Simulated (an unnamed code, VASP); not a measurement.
# BiClO: VASP beside the unnamed code, part 2 of 2

Aim: how closely do two programs agree when they are given the same cell, functional and k mesh? The cell is taken from a series of runs on this material, whose earlier steps may have relaxed, scaled, displaced or heated it; both programs get it as it stands.

VASP 6.6.1 and the unnamed code.

So far: The structure; VASP: relaxation of cell and atoms, r2SCAN with rVV10.

### 3. The unnamed code: relaxation of cell and atoms, r2SCAN with rVV10

Level of this step: the unnamed code beside VASP: Kohn-Sham DFT, plane waves, r2SCAN with rVV10 (unnamed code).

The unnamed code runs on its PAW soft_1 files.

The same cell, functional, mesh and smearing now go to the unnamed code, which takes its cutoff from its data sets.

Contents of input.yaml:

```yaml
crystal:
  lattice:
    - [3.88551, 0.0, 0.0]
    - [0.0, 3.88551, 0.0]
    - [0.0, 0.0, 7.3489]
  atoms:
    - { symbol: Bi, position: [0.5, 0.0, 0.32904] }
    - { symbol: Bi, position: [0.0, 0.5, 0.67096] }
    - { symbol: Cl, position: [0.0, 0.5, 0.1472] }
    - { symbol: Cl, position: [0.5, 0.0, 0.8528] }
    - { symbol: O, position: [0.0, 0.0, 0.5] }
    - { symbol: O, position: [0.5, 0.5, 0.5] }
kpoints:
  mp_grid: { grid: [7, 7, 4] }
scf:
  occupations: { method: fermi_dirac, width: 0.05 }
hamiltonian:
  xc: r2scan
  pseudopotentials: { kind: paw, paw: { folder: soft_1 } }
  dispersion: rvv10
relax:
  f_tol: 0.01
  max_steps: 60
  cell: { stress_tol: 0.02 }
output:
  forces: true
  stress: true
```

Started as:

```sh
dft run input.yaml --threads 4 --pin off --max-ram 10240MiB --backend cpu --events-out ev --progress --plain --runs-dir out
```

Numbers of over 12 decimals in the logs are rounded to 6 here.

Output:

```text
Engine: dft, aarch64-unknown-linux-gnu
Pseudopotentials: kind: paw
Pseudopotential: Bi, paw, valence charge 15, recommended cutoff 500 eV (meta_gga), soft_1/Bi.paw
Pseudopotential: Cl, paw, valence charge 7, recommended cutoff 500 eV (meta_gga), soft_1/Cl.paw
Pseudopotential: O, paw, valence charge 6, recommended cutoff 500 eV (meta_gga), soft_1/O.paw
Functional definition: r2SCAN+rVV10
  parameter k0 = 0.174
  parameter k1 = 0.065
  parameter a1 = 4.9479
  exchange = r2scan_x(k0 = k0, k1 = k1, a1 = a1)
  correlation = r2scan_c + rvv10(11.95, 0.0093)
Crystal: 6 atoms, lattice volume = 110.948 Å³
Basis set: ecut = 500 eV, 2787 PW (Γ), exchange–correlation on 128×128×240 points (64 copies of the dense FFT grid, shifted against one another)
Bands: 34, of which v1, the nominal top of the filled ones, is band 28 counted from 1 (27 counted from 0)
Symmetry: 16 space group operations
Space group: P4/nmm (ITA 129), of the structure as read, at distance tolerance 4.8e-5 Å
k-points: 30 of 196
Non-local potential: Bi, projectors of the file, l = 0: 2, l = 1: 2, l = 2: 2, l = 3: 1
Non-local potential: Cl, projectors of the file, l = 0: 2, l = 1: 2, l = 2: 1
Non-local potential: O, projectors of the file, l = 0: 2, l = 1: 2, l = 2: 1
PAW form: soft (Blöchl's): semilocal exchange-correlation on the pseudo side does not see the compensation charge
rVV10 density: all electrons in the spheres
PAW frozen core: Bi, regenerated for the run's functional (the file was generated under x = pbe(κ = 0.804, μ = 0.219515), c = pbe(β = 0.066725))
PAW frozen core: Cl, regenerated for the run's functional (the file was generated under x = pbe(κ = 0.804, μ = 0.219515), c = pbe(β = 0.066725))
PAW frozen core: O, regenerated for the run's functional (the file was generated under x = pbe(κ = 0.804, μ = 0.219515), c = pbe(β = 0.066725))
PAW one-centre angular grid: Bi, 590 points (default); XC on 160 Gauss nodes
PAW one-centre angular grid: Cl, 302 points (default); XC on 160 Gauss nodes
PAW one-centre angular grid: O, 302 points (default); XC on 160 Gauss nodes
Initial density: superposition of atomic densities (chi_scale 0.1, normalization cell, long waves kept (reshape's long-wave potential 0.06 eV rms))
Initial wavefunctions: pseudopotential atomic-orbital guess
Functional: x = r2scan, c = r2scan + rvv10(b = 11.95, C = 0.0093); τ floored in thin density (d = 2e-4 eV/Å³)
SCF iter   1: F=—  HF=-28125.674539 eV  |F-HF|=—  |Δ(HF+E_count)|=         —  Δρ=4.30e-2  dr2=1.95e0  dr2_τ=2.14e-1  ethr=3.10e-3  ⟨swp⟩=7.4  Hψ=4634  notcnv=0
preconditioner: auto → Resta (q_TF=auto, 2.434 Å⁻¹)  ε∞=3.2  [insulator: Δε(μ)=2.702 eV  Ē_g=17.774 eV  σ=0.050 eV  W_gap=1.00  n_scr=28 (ndim 8)  ℏωp=26.4 eV  f_vac=0.003  D(μ)=0.00/eV (n_scr^D=0)  ε∞_Penn≈3.2]
SCF iter   2: F=—  HF=-28125.754186 eV  |F-HF|=—  |Δ(HF+E_count)|=   7.96e-2  Δρ=2.39e-2  dr2=3.58e-1  dr2_τ=5.30e-2  ethr=3.10e-3  ⟨swp⟩=2.9  Hψ=1998  notcnv=0  defer=54
SCF iter   3: F=—  HF=-28125.859025 eV  |F-HF|=—  |Δ(HF+E_count)|=   1.05e-1  Δρ=1.10e-2  dr2=1.30e-1  dr2_τ=8.77e-3  ethr=6.40e-4  ⟨swp⟩=2.1  Hψ=1760  notcnv=0  defer=24
automatic band count: iteration 3 solves 33 bands in place of 34: the levels show a gap, and the empty bands left out lie too high to hold charge; the band table lists the bands solved (type scf.n_extra_bands for more)
SCF iter   4: F=—  HF=-28125.889313 eV  |F-HF|=—  |Δ(HF+E_count)|=   3.03e-2  Δρ=2.82e-3  dr2=4.16e-3  dr2_τ=6.02e-4  ethr=2.32e-4  ⟨swp⟩=3.0  Hψ=1886  notcnv=0  defer=30
SCF iter   5: F=—  HF=-28125.891964 eV  |F-HF|=—  |Δ(HF+E_count)|=   2.65e-3  Δρ=3.50e-4  dr2=9.23e-5  dr2_τ=1.28e-5  ethr=7.42e-6  ⟨swp⟩=2.0  Hψ=1472  notcnv=0  defer=30
SCF iter   6: F=—  HF=-28125.892057 eV  |F-HF|=—  |Δ(HF+E_count)|=   9.30e-5  Δρ=1.11e-4  dr2=9.53e-6  dr2_τ=1.11e-6  ethr=1.65e-7  ⟨swp⟩=2.4  Hψ=1710  notcnv=0  defer=30
SCF iter   7: F=—  HF=-28125.892062 eV  |F-HF|=—  |Δ(HF+E_count)|=   4.86e-6  Δρ=1.66e-5  dr2=2.15e-7  dr2_τ=3.36e-8  ethr=1.70e-8  ⟨swp⟩=2.0  Hψ=1489  notcnv=0  defer=30
SCF iter   8: F=-28125.892062 eV  HF=-28125.892062 eV  |F-HF|=4.01e-9  |Δ(HF+E_count)|=   1.04e-7  Δρ=3.36e-6  dr2=1.40e-8  dr2_τ=8.66e-10  ethr=1.79e-10  ⟨swp⟩=5.0  Hψ=3802  notcnv=0
SCF 1 converged in 8 iterations: F = -28125.892062 eV  dr2 = 1.40e-8
  greatest PAW one-centre occupation: 0.990 electrons in one spin orbital (limit 2), on the Bi atom at site 1 (counted from 0), in its partial waves of l = 2
relax step   1: F+E_penalty+E_count = -28125.89206240 eV  Δ(F+E_penalty+E_count) = +0.000e0 eV  max|allowed force component| = 3.581e-2 eV/Å  Δτ_max = 0.0000 Å  P = +0.068 GPa  Ω = 110.948 Å³  (8 SCF iters, dr2 threshold 1.00e-7 eV, accepted)
[...]
relax step   4: F+E_penalty+E_count = -28125.89258688 eV  Δ(F+E_penalty+E_count) = +9.671e-5 eV  max|allowed force component| = 2.829e-2 eV/Å  Δτ_max = 0.0037 Å  P = -0.028 GPa  Ω = 111.550 Å³  energy of the carried Pulay correction = -1.396e-4 eV  (7 SCF iters, dr2 threshold 1.30e-8 eV, rejected (line search))
[...]
relax step   5: F+E_penalty+E_count = -28125.89271777 eV  Δ(F+E_penalty+E_count) = -3.418e-5 eV  max|allowed force component| = 4.240e-4 eV/Å  Δτ_max = 0.0013 Å  P = +0.006 GPa  Ω = 111.405 Å³  energy of the carried Pulay correction = -1.062e-4 eV  (8 SCF iters, accepted)
[...]
relax step   6: F+E_penalty+E_count = -28125.89282271 eV  Δ(F+E_penalty+E_count) = -1.049e-4 eV  max|allowed force component| = 4.423e-4 eV/Å  Δτ_max = 0.0000 Å  P = +0.006 GPa  Ω = 111.405 Å³  stress off target by 1.86e-2 GPa  SCF on the basis re-selected at this cell (its energy is not comparable with the rows above)  (7 SCF iters)
basis re-selected at this cell: Δ(F+E_penalty+E_count) = -1.049e-4 eV, ΔP = -0.000 GPa vs the last step (what re-selecting the basis moved, of the pressure what is left beyond the Pulay correction that the steps carried, after the strain that the cell walked since its last selection, with what the two solves' SCF thresholds leave and, on support functions, any second-order correction that the steps lacked; it is no measure of the basis error at this ecutwfc). The dense FFT grid was sized anew with the basis: this SCF ran on 32×32×64 points, the steps before it on 32×32×60, so part of this shift can come from that change (see relax.cell in the input reference). [rest of the remark cut]
SCF converged after 7 iterations
Free energy (F): -28125.892823 eV
Harris-Foulkes:  -28125.892823 eV  (|F-HF|=2.55e-11)
Internal energy: -28125.892823 eV  (E = F + TS)
E sigma→0 (E₀):  -28125.892823 eV
Fermi energy:    9.137017 eV
--- Per-component energies (eV) ---
  E_band       = -238.084583
  E_kinetic    = 1146.409155
  E_local      = -4342.853296  (includes V_loc(G=0)·N_el)
  E_nonlocal   = 985.157429
  E_hartree    = 1682.616545
  E_xc         = -627.716797
  E_vxc        = -747.164698  (∫ρ·V_xc dr)
  E_paw        = -23032.654481  (= ΣΔE_a)
  E_vpaw       = -688.723584  (= ΣTr[D̂ρ^β])
  E_aug_tail   = 0.000685  (compensation charges beyond the density's cutoff)
  E_vtau       = 43.856620  (kinetic-family band-sum trace: ∫τ·v_τ [+ j·A + Jᵃ·Aᵃ] dr)
  E_ewald      = -3938.266090
  E_core_change = 1.414028  (= ΣΔE_core)
  E_smearing   = -0.000000  (= −TS)
  E_closure    = 0.000000  (closes the sum)
  Σ components = -28125.892823   (vs F -28125.892823, Δ=0.00e0)
--- Forces (eV/Å), atoms counted from 1 ---
  atom   1  Bi     0.00000000     0.00000000     0.00044234
  atom   2  Bi     0.00000000     0.00000000    -0.00044234
  atom   3  Cl     0.00000000     0.00000000     0.00038249
  atom   4  Cl     0.00000000     0.00000000    -0.00038249
  atom   5  O      0.00000000     0.00000000    -0.00000000
  atom   6  O      0.00000000     0.00000000     0.00000000
  max |Σ_I F_I| component: 5.42e-20 eV/Å
--- Stress (GPa, compression-positive) ---
       -0.000395       0.000000       0.000000
        0.000000      -0.000395       0.000000
        0.000000       0.000000       0.018634
  P = ⅓ Tr σ = 0.0059 GPa (0.059 kbar)
--- Relaxed structure (5 steps of the walk, 4 accepted, 1 SCFs on fresh bases) ---
  F+E_penalty+E_count = -28125.89282271 eV   max|allowed force component| = 4.423e-4 eV/Å   (the final SCF, on the basis selected at the relaxed cell)
  cell:  # Å, volume = 111.4053 Å³
    - [3.887671, 0, 0.0]
    - [0, 3.887671, 0.0]
    - [0.0, 0.0, 7.371003]
  atoms:
    - { symbol: Bi, position: [0.500000, 0, 0.329915] }
    - { symbol: Bi, position: [0, 0.500000, 0.670085] }
    - { symbol: Cl, position: [0, 0.500000, 0.149031] }
    - { symbol: Cl, position: [0.500000, 0, 0.850969] }
    - { symbol: O, position: [0, 0, 0.500000] }
    - { symbol: O, position: [0.500000, 0.500000, 0.500000] }
```

Wall time 33 s (4 threads of Arm Neoverse V1, shared host); peak memory 0.77 GiB.

Reading the cycles: dr2 is the Hartree energy of the density residual (eV), the measure of convergence; HF is the Harris–Foulkes estimate of the energy, which meets the free energy F at convergence.

### 4. Side by side

Known differences besides the potentials themselves: VASP keeps PBE cores, the unnamed code makes them for the functional; the cutoff is 500 eV in the unnamed code and 660 eV in VASP; the unnamed code adds a Pulay correction to the stress that steers its cell, VASP none. Total energies have different zeros and are not compared.

Both answers:

| quantity | unnamed code | VASP | difference |
| --- | --- | --- | --- |
| volume (Å³) | 111.41 | 111.56 | -0.14 % |
| edge a after relaxation, in the typed setting (Å) | 3.888 | 3.892 | -0.12 % |
| edge c after relaxation, in the typed setting (Å) | 7.371 | 7.364 | +0.10 % |

### 5. What came out

| Quantity | Value |
| --- | --- |
| difference in volume (relaxation of cell and atoms, r2SCAN with rVV10) | -0.14 % |

What this shows: The difference in volume is -0.14 % (relaxation of cell and atoms, r2SCAN with rVV10), within the 1.2 % picked in this series as the mark of a large difference, as far as the stopping tolerances let one tell. How closely two codes agree says nothing of how well the functional describes the real material.

[Lines on the potential files, build, host, timing and source positions are cut from VASP's logs without a mark.]

[Logs are printed without paths, hosts, clocks, repeated set-up lines and the standing remarks that a program may print on its own settings, such as how far it seeks lower states.]

[Hosts, paths, dates, database ids (printed as entryN), source tags and the programs' standing remarks are cut or masked in the printed files.]

[VASP runs that did not converge can be left out without a line of their own.]
